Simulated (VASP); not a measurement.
HfRu: equation of state with PBE

The system is HfRu.

```
Hf Ru
1.0
     3.23300    0.00000    0.00000
     0.00000    3.23300    0.00000
     0.00000    0.00000    3.23300
Hf Ru
1 1
Direct
  0.00000 0.00000 0.00000
  0.50000 0.50000 0.50000
```

- Program: VASP 6.6.1
- Task: equation of state
- Functional: PBE
- Potentials or basis: VASP PAW PBE potentials, release 64 (Hf_pv, Ru_pv)
- Cutoff: 520 eV
- k mesh: 8 × 8 × 8
- Occupations: fermi-dirac, width 0.05 eV
- Spin: no spin polarisation

| Quantity | Value |
| --- | --- |
| Equilibrium volume | 17.04 Å³/atom |
| Bulk modulus | 199 GPa |
| Pressure derivative of the bulk modulus | 4.0 |

Energy against volume, from the lowest point:
```csv
volume (Å³/atom),energy (meV/atom)
15.882,54.14
16.220,25.87
16.558,8.13
16.896,0.00
17.234,0.58
17.572,9.01
17.910,24.50
```

All runs of the series together: 110 s on 1 thread of Intel(R) Xeon(R) Platinum 8559C (Emerald Rapids), on a shared host.

The run has no spin-orbit coupling, so splittings on Hf are missing. PBE usually gives volumes a little too large and moduli too small.
